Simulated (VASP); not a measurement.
# Ba2LiSi3 (P1) in VASP: notebook, part 2 of 2

VASP 6.6.1. The steps go on from the part before.

### 4 Molecular dynamics, PBEsol

File INCAR:

```
  PREC = Accurate
  ENCUT = 520
  EDIFF = 1E-5
  ISMEAR = -1
  SIGMA = 0.05
  LREAL = Auto
  LASPH = True
  NELM = 80
  ALGO = Normal
  ISIF = 2
  LWAVE = False
  LCHARG = False
  GGA = PS
  IBRION = 0
  NSW = 40
  POTIM = 1.0
  TEBEG = 1950.0
  TEEND = 1950.0
  ISYM = 0
  NELMIN = 4
  RANDOM_SEED = 756743 0 0
  MDALGO = 1
  ANDERSEN_PROB = 0.0
```

File KPOINTS:

```
Automatic mesh
0
Gamma
  1 1 1
```

File POSCAR:

```
Ba2LiSi3
1.0
    0.0670438637      7.7211386662      9.7998081129
    4.4252347942      0.1595868941      9.7060801202
    4.5204230218      7.6548569879      0.0811923904
Ba Li Si
8 4 12
Direct
    0.8590649800      0.8999803800      0.1456123000
    0.0871272200      0.1047897100      0.8991233300
    0.3342252000      0.3849030600      0.1561042900
    0.1624822300      0.1080523800      0.3395397200
    0.6336487400      0.6201144600      0.3344437300
    0.3475662700      0.3759299800      0.6311952000
    0.5868831600      0.6346541800      0.8993750800
    0.8494855200      0.9092240700      0.6182970900
    0.1248285500      0.9010086400      0.1214094400
    0.8200412800      0.1455922700      0.8058523000
    0.0707261200      0.4545517300      0.0816407500
    0.3172352900      0.1067823300      0.5804725300
    0.6815963500      0.2883320400      0.1553035800
    0.7761665300      0.2099239800      0.3690679600
    0.2388021700      0.7752986900      0.5990053100
    0.3476706200      0.6740775600      0.8136727100
    0.6279196200      0.9077442800      0.5651395000
    0.8718955800      0.6480446300      0.8944497400
    0.6066499500      0.3217579100      0.6949791100
    0.3237713900      0.6529828400      0.3565070700
    0.9013579800      0.5970033900      0.4352827900
   -0.0048629500      0.4582795900      0.6396860200
    0.3592619600      0.0761694600      0.9067180600
    0.5226416900      0.9413223100      0.0579901500
```

Potentials or basis: VASP PAW PBE potentials, release 64 (Ba_sv, Li_sv, Si).

Launch:

```console
$ cat potpaw_PBE.64/Ba_sv/POTCAR potpaw_PBE.64/Li_sv/POTCAR potpaw_PBE.64/Si/POTCAR > POTCAR
$ mpirun -np 1 vasp_gam > vasp.out
```

OUTCAR:

```text
PREC = Accurate
   ENCUT = 520
   EDIFF = 1E-5
   ISMEAR = -1
   LREAL = Auto
   LASPH = True
   NELM = 80
   ISIF = 2
   GGA = PS
   IBRION = 0
   NSW = 40
   POTIM = 1.0
   TEBEG = 1950.0
   ISYM = 0
   NELMIN = 4

 ion  position               nearest neighbor table
   1  0.859  0.900  0.146-  13 2.95   9 3.21  17 3.22  11 3.36  14 3.44  10 3.51  21 3.53  18 3.74
                            16 3.76   8 4.16   2 4.21   6 4.28   3 4.29   3 4.47   6 4.63   8 4.73
   2  0.087  0.105  0.899-   9 2.53  12 2.74  16 3.08  13 3.13  23 3.22  14 3.47  15 3.50  10 3.56
                            22 3.66   1 4.21   5 4.26   7 4.32   7 4.43   4 4.51   4 4.53   5 4.70
   3  0.334  0.385  0.156-  11 3.22  21 3.28  19 3.41  24 3.50  20 3.60  13 3.65  22 3.74  16 3.83
                             1 4.29   6 4.29   4 4.37   8 4.39   1 4.47   8 4.52   6 4.60
   4  0.162  0.108  0.340-  24 2.81  23 3.18  15 3.54  22 3.56  12 3.57  21 3.59  11 3.61   9 3.65
                            20 3.67   7 4.09   5 4.13   3 4.37   2 4.51   2 4.53   5 4.61
   5  0.634  0.620  0.334-  15 3.15  14 3.33  20 3.51  18 3.51  11 3.53  24 3.55  16 3.59  12 3.67
                            13 3.73  21 3.74   4 4.13   7 4.17   2 4.26   4 4.61   2 4.70
   6  0.348  0.376  0.631-  19 3.20  20 3.31  12 3.31  11 3.32  17 3.36  15 3.40  14 3.43  18 3.49
                            23 3.51  13 3.63  22 3.76  16 3.89   8 4.27   1 4.28   3 4.29   8 4.49
   7  0.587  0.635  0.899-  22 3.19  16 3.19  24 3.23  23 3.28   9 3.42  20 3.51  13 3.59  18 3.64
                            21 3.67  17 3.75   4 4.09   5 4.17   2 4.32   2 4.43
   8  0.849  0.909  0.618-  19 2.97  10 3.04  17 3.06  18 3.21  14 3.27  21 3.52  20 3.52  24 3.65
                            22 3.71  15 3.85   1 4.16   6 4.27   3 4.39   6 4.49   3 4.52   1 4.73
   9  0.125  0.901  0.121-  16 2.47   2 2.53  14 2.60   1 3.21   7 3.42   4 3.65
  10  0.820  0.146  0.806-  19 2.51  13 2.74   8 3.04   1 3.51   2 3.56
  11  0.071  0.455  0.082-  21 2.65  23 2.72   3 3.22   6 3.32   1 3.36   5 3.53   4 3.61
  12  0.317  0.107  0.580-  17 2.68  22 2.69   2 2.74   6 3.31   4 3.57   5 3.67
  13  0.682  0.288  0.155-  14 2.44  10 2.74  20 2.76   1 2.95   2 3.13   7 3.59   6 3.63   3 3.65
                             5 3.73
  14  0.776  0.210  0.369-  19 2.36  13 2.44   9 2.60   8 3.27   5 3.33   6 3.43   1 3.44   2 3.47
[... 9 lines left out ...]
  21  0.901  0.597  0.435-  17 2.24  22 2.33  11 2.65   3 3.28   8 3.52   1 3.53   4 3.59   7 3.67
                             5 3.74
  22  0.995  0.458  0.640-  21 2.33  18 2.33  12 2.69   7 3.19   4 3.56   2 3.66   8 3.71   3 3.74
                             6 3.76
  23  0.359  0.076  0.907-  24 2.42  17 2.53  11 2.72   4 3.18   2 3.22   7 3.28   6 3.51
  24  0.523  0.941  0.058-  23 2.42  18 2.52   4 2.81   7 3.23   3 3.50   5 3.55   8 3.65

IMPORTANT INFORMATION: All symmetrisations will be switched off!
NOSYMM: (Re-)initialisation of all symmetry stuff for point group C_1.

----------------------------------------------------------------------------------------

                                     Primitive cell

  volume of cell :     655.9093

  direct lattice vectors                    reciprocal lattice vectors
     0.067043864  7.721138666  9.799808113    -0.113256047  0.066344982  0.050545308
     4.425234794  0.159586894  9.706080120     0.113413895 -0.067530423  0.052430420
     4.520423022  7.654856988  0.081192390     0.111872276  0.065124426 -0.052076027

  length of vectors
    12.476246079 10.668465788  8.890312256     0.140653535  0.142028231  0.139529601

  position of ions in fractional coordinates (direct lattice)
     0.859064980  0.899980380  0.145612300
     0.087127220  0.104789710  0.899123330
     0.334225200  0.384903060  0.156104290
     0.162482230  0.108052380  0.339539720
     0.633648740  0.620114460  0.334443730
     0.347566270  0.375929980  0.631195200
[... 16 lines left out ...]
     0.359261960  0.076169460  0.906718060
     0.522641690  0.941322310  0.057990150

  ion indices of the primitive-cell ions
   primitive index   ion index
                 1           1
[... 86 lines left out ...]
   ISMEAR =    -1;   SIGMA  =   0.05  broadening in eV -4-tet -1-fermi 0-gaus
   EFERMI_NEDOS =   21; number of points for ismear=-14 and -15
   IALGO  =     38    algorithm
   IMIX   =      4    mixing-type and parameters
     AMIX     =   0.40;   BMIX     =  1.00
     AMIX_MAG =   1.60;   BMIX_MAG =  1.00
  volume/ion in A,a.u.               =      27.33       184.43
  Fermi-wavevector in a.u.,A,eV,Ry     =   0.978370  1.848850 13.023590  0.957207
  Thomas-Fermi vector in A             =   2.109140
   LORBIT       =      0    0 simple, 1 ext, 2 COOP (PROOUT), +10 PAW based schemes
   GGA     = PS    functional components
   LHFCALC =     F    Hartree Fock is set to
   AEXX    =    0.0000 exact exchange contribution
   IVDW    =     0    specifies the selected vdW correction
   LEPSILON=     F    determine dielectric tensor
   LRPA    =     F    only Hartree local field effects (RPA)
 molecular dynamics for ions
 non-spin polarized calculation
  energy-cutoff  :      520.00
  volume of cell :      655.91
 maximum number of plane-waves:      8837
 NGX is ok and might be reduce to    96
   NGX = 47   NGY = 39   NGZ = 33

--------------------------------------- Ionic step        1  -------------------------------------------

 number of electron     140.0000003 magnetization

 Free energy of the ion-electron system (eV)
  ---------------------------------------------------
  ext. energy  EPLUGINS =         0.00000000
  ---------------------------------------------------
  free energy    TOTEN  =       -97.11704328 eV

  energy without entropy =      -97.05137953  energy(sigma->0) =      -97.08421140

------------------------ aborting loop because EDIFF is reached ----------------------------------------

  FORCE on cell =-STRESS in cart. coord.  units (eV):
  Direction    XX          YY          ZZ          XY          YZ          ZX
  --------------------------------------------------------------------------------------
  -------------------------------------------------------------------------------------
  Total        1.3843294      0.7995986     -0.9261588      0.6889499     -0.5049496     -0.1465471
  in kB        3.3814753      1.9531643     -2.2623106      1.6828850     -1.2334310     -0.3579679
  external PRESSURE =       1.0241097 kB  Pullay stress =       0.0000000 kB
[... 181 lines left out ...]
  ENERGY OF THE ELECTRON-ION-THERMOSTAT SYSTEM (eV)
  ---------------------------------------------------
% ion-electron   TOTEN  =       -97.115557  see above
  kinetic energy EKIN   =         5.788856
  kin. lattice  EKIN_LAT=         0.000000  (temperature 1947.14 K)
  nose potential ES     =         0.000000
  nose kinetic   EPS    =         0.000000
  ---------------------------------------------------
  total energy   ETOTAL =       -91.326701 eV

[... ionic steps 4 to 37 ...]

--------------------------------------- Ionic step       38  -------------------------------------------

 number of electron     139.9999995 magnetization

------------------------ aborting loop because EDIFF is reached ----------------------------------------
[... 131 lines left out ...]
--------------------------------------- Ionic step       40  -------------------------------------------

 number of electron     140.0000002 magnetization

 Free energy of the ion-electron system (eV)
  ---------------------------------------------------
  ext. energy  EPLUGINS =         0.00000000
  ---------------------------------------------------
  free energy    TOTEN  =       -95.67149654 eV

  energy without entropy =      -95.52101112  energy(sigma->0) =      -95.59625383

 E-fermi :   3.5131     XC(G=0):  -8.9231

 val. band max:        3.4803662163   @ k =   0.0000   0.0000   0.0000
 cond. band min:       3.5358675158   @ k =   0.0000   0.0000   0.0000
 fundamental gap:      0.0555012995
 Fermi energy:         3.5131044314

 k-point     1 :       0.0000    0.0000    0.0000
  band No.  band energies     occupation
      1     -43.2753      2.00000
      2     -42.9701      2.00000
      3     -42.6529      2.00000
      4     -42.5662      2.00000
      5     -24.4182      2.00000
      6     -24.3734      2.00000
[... 74 lines left out ...]
     81       5.0051      0.00000
     82       5.1019      0.00000
 [bands above 82 left out]

------------------------ aborting loop because EDIFF is reached ----------------------------------------

  FORCE on cell =-STRESS in cart. coord.  units (eV):
  Direction    XX          YY          ZZ          XY          YZ          ZX
  --------------------------------------------------------------------------------------
  -------------------------------------------------------------------------------------
  Total       -3.5578829      4.8941671      2.4298161     -3.5668956     -0.3614803     -0.5797614
  in kB       -8.6907734     11.9548894      5.9352659     -8.7127884     -0.8829812     -1.4161721
  external PRESSURE =       3.0664606 kB  Pullay stress =       0.0000000 kB
[... 45 lines left out ...]
  ENERGY OF THE ELECTRON-ION-THERMOSTAT SYSTEM (eV)
  ---------------------------------------------------
% ion-electron   TOTEN  =       -95.671497  see above
  kinetic energy EKIN   =         4.346403
  kin. lattice  EKIN_LAT=         0.000000  (temperature 1461.96 K)
  nose potential ES     =         0.000000
  nose kinetic   EPS    =         0.000000
  ---------------------------------------------------
  total energy   ETOTAL =       -91.325094 eV
```

Wall time 84 min (1 thread of Intel Xeon 8259CL, shared host); peak memory 1.2 GiB.

The path:
| step | potential energy change (eV) | largest force (eV/Å) | pressure (GPa) | volume (Å³) | temperature (K) |
| --- | --- | --- | --- | --- | --- |
| 1 | 0.0000 | 3.8950 | 0.10 | 655.91 | 1948 |
| 2 | 0.0039 | 3.5997 | 0.06 | 655.91 | 1946 |
| 3 | 0.0015 | 3.2742 | 0.00 | 655.91 | 1947 |
| 4 | -0.0051 | 2.9251 | -0.04 | 655.91 | 1949 |
| 5 | -0.0139 | 2.5741 | -0.10 | 655.91 | 1952 |
| 6 | -0.0231 | 2.4873 | -0.15 | 655.91 | 1955 |
| 7 | -0.0313 | 2.4662 | -0.20 | 655.91 | 1958 |
| 8 | -0.0373 | 2.4509 | -0.25 | 655.91 | 1960 |
| 9 | -0.0403 | 2.4870 | -0.30 | 655.91 | 1961 |
| 10 | -0.0394 | 2.5186 | -0.34 | 655.91 | 1961 |
| 11 | -0.0343 | 2.5469 | -0.37 | 655.91 | 1959 |
| 12 | -0.0244 | 2.5701 | -0.40 | 655.91 | 1956 |
| 13 | -0.0091 | 2.5893 | -0.43 | 655.91 | 1951 |
| 14 | 0.0121 | 2.6031 | -0.45 | 655.91 | 1944 |
| 15 | 0.0396 | 2.6118 | -0.46 | 655.91 | 1934 |
| 16 | 0.0735 | 2.6160 | -0.46 | 655.91 | 1923 |
| 17 | 0.1144 | 2.6148 | -0.45 | 655.91 | 1909 |
| 18 | 0.1629 | 2.6071 | -0.44 | 655.91 | 1893 |
| 19 | 0.2193 | 2.5916 | -0.42 | 655.91 | 1874 |
| 20 | 0.2839 | 2.5719 | -0.39 | 655.91 | 1852 |
| 21 | 0.3567 | 2.5466 | -0.36 | 655.91 | 1828 |
| 22 | 0.4378 | 2.5146 | -0.32 | 655.91 | 1800 |
| 23 | 0.5271 | 2.4759 | -0.27 | 655.91 | 1770 |
| 24 | 0.6241 | 2.4294 | -0.22 | 655.91 | 1738 |
| 25 | 0.7285 | 2.4607 | -0.16 | 655.91 | 1703 |
| 26 | 0.8391 | 2.6760 | -0.09 | 655.91 | 1666 |
| 27 | 0.9544 | 2.9078 | -0.03 | 655.91 | 1627 |
| 28 | 1.0723 | 3.1515 | 0.04 | 655.91 | 1587 |
| 29 | 1.1903 | 3.4075 | 0.10 | 655.91 | 1548 |
| 30 | 1.3051 | 3.6643 | 0.17 | 655.91 | 1509 |
| 31 | 1.4126 | 3.9171 | 0.23 | 655.91 | 1473 |
| 32 | 1.5084 | 4.1524 | 0.28 | 655.91 | 1441 |
| 33 | 1.5878 | 4.3589 | 0.32 | 655.91 | 1414 |
| 34 | 1.6461 | 4.5203 | 0.35 | 655.91 | 1395 |
| 35 | 1.6793 | 4.6256 | 0.37 | 655.91 | 1384 |
| 36 | 1.6851 | 4.6643 | 0.38 | 655.91 | 1382 |
| 37 | 1.6624 | 4.6326 | 0.38 | 655.91 | 1389 |
| 38 | 1.6125 | 4.5278 | 0.37 | 655.91 | 1406 |
| 39 | 1.5385 | 4.3554 | 0.34 | 655.91 | 1431 |
| 40 | 1.4455 | 4.1209 | 0.31 | 655.91 | 1462 |

Caveat: the k points lie up to 0.87 Å⁻¹ apart, too coarse for converged energies, forces and pressures; the cutoff is under 1.25 times the usual one of these potentials, so pressure, stress and relaxed cells hold a basis-set (Pulay) error; the PAW data sets were made with another functional, which shifts forces and pressure a little; spin-orbit coupling is left out, which moves the levels of the heavy elements.

### 5 Overview

```tsv
task	cell	largest force (eV/Å)
single point	as given, atomic positions A	2.42
single point	as given, atomic positions B	2.64
molecular dynamics	as given, atomic positions C	-
```

Alike in all rows: level PBEsol; potentials or basis VASP PAW PBE potentials, release 64 (Ba_sv, Li_sv, Si); no spin polarisation; k mesh 1 × 1 × 1; cutoff (eV) 520; smearing fermi-dirac 0.05 eV.

Caveats: all runs use coarse meshes; the cutoff is under 1.25 times the usual one of these potentials, so pressure, stress and relaxed cells hold a basis-set (Pulay) error; the PAW data sets were made with another functional, which shifts forces and pressure a little; spin-orbit coupling is left out, which moves the levels of the heavy elements; the atoms stand as in a frame of molecular dynamics (at least some runs).

Total energies depend on the potentials used, so only differences within one code and one set of settings carry meaning.
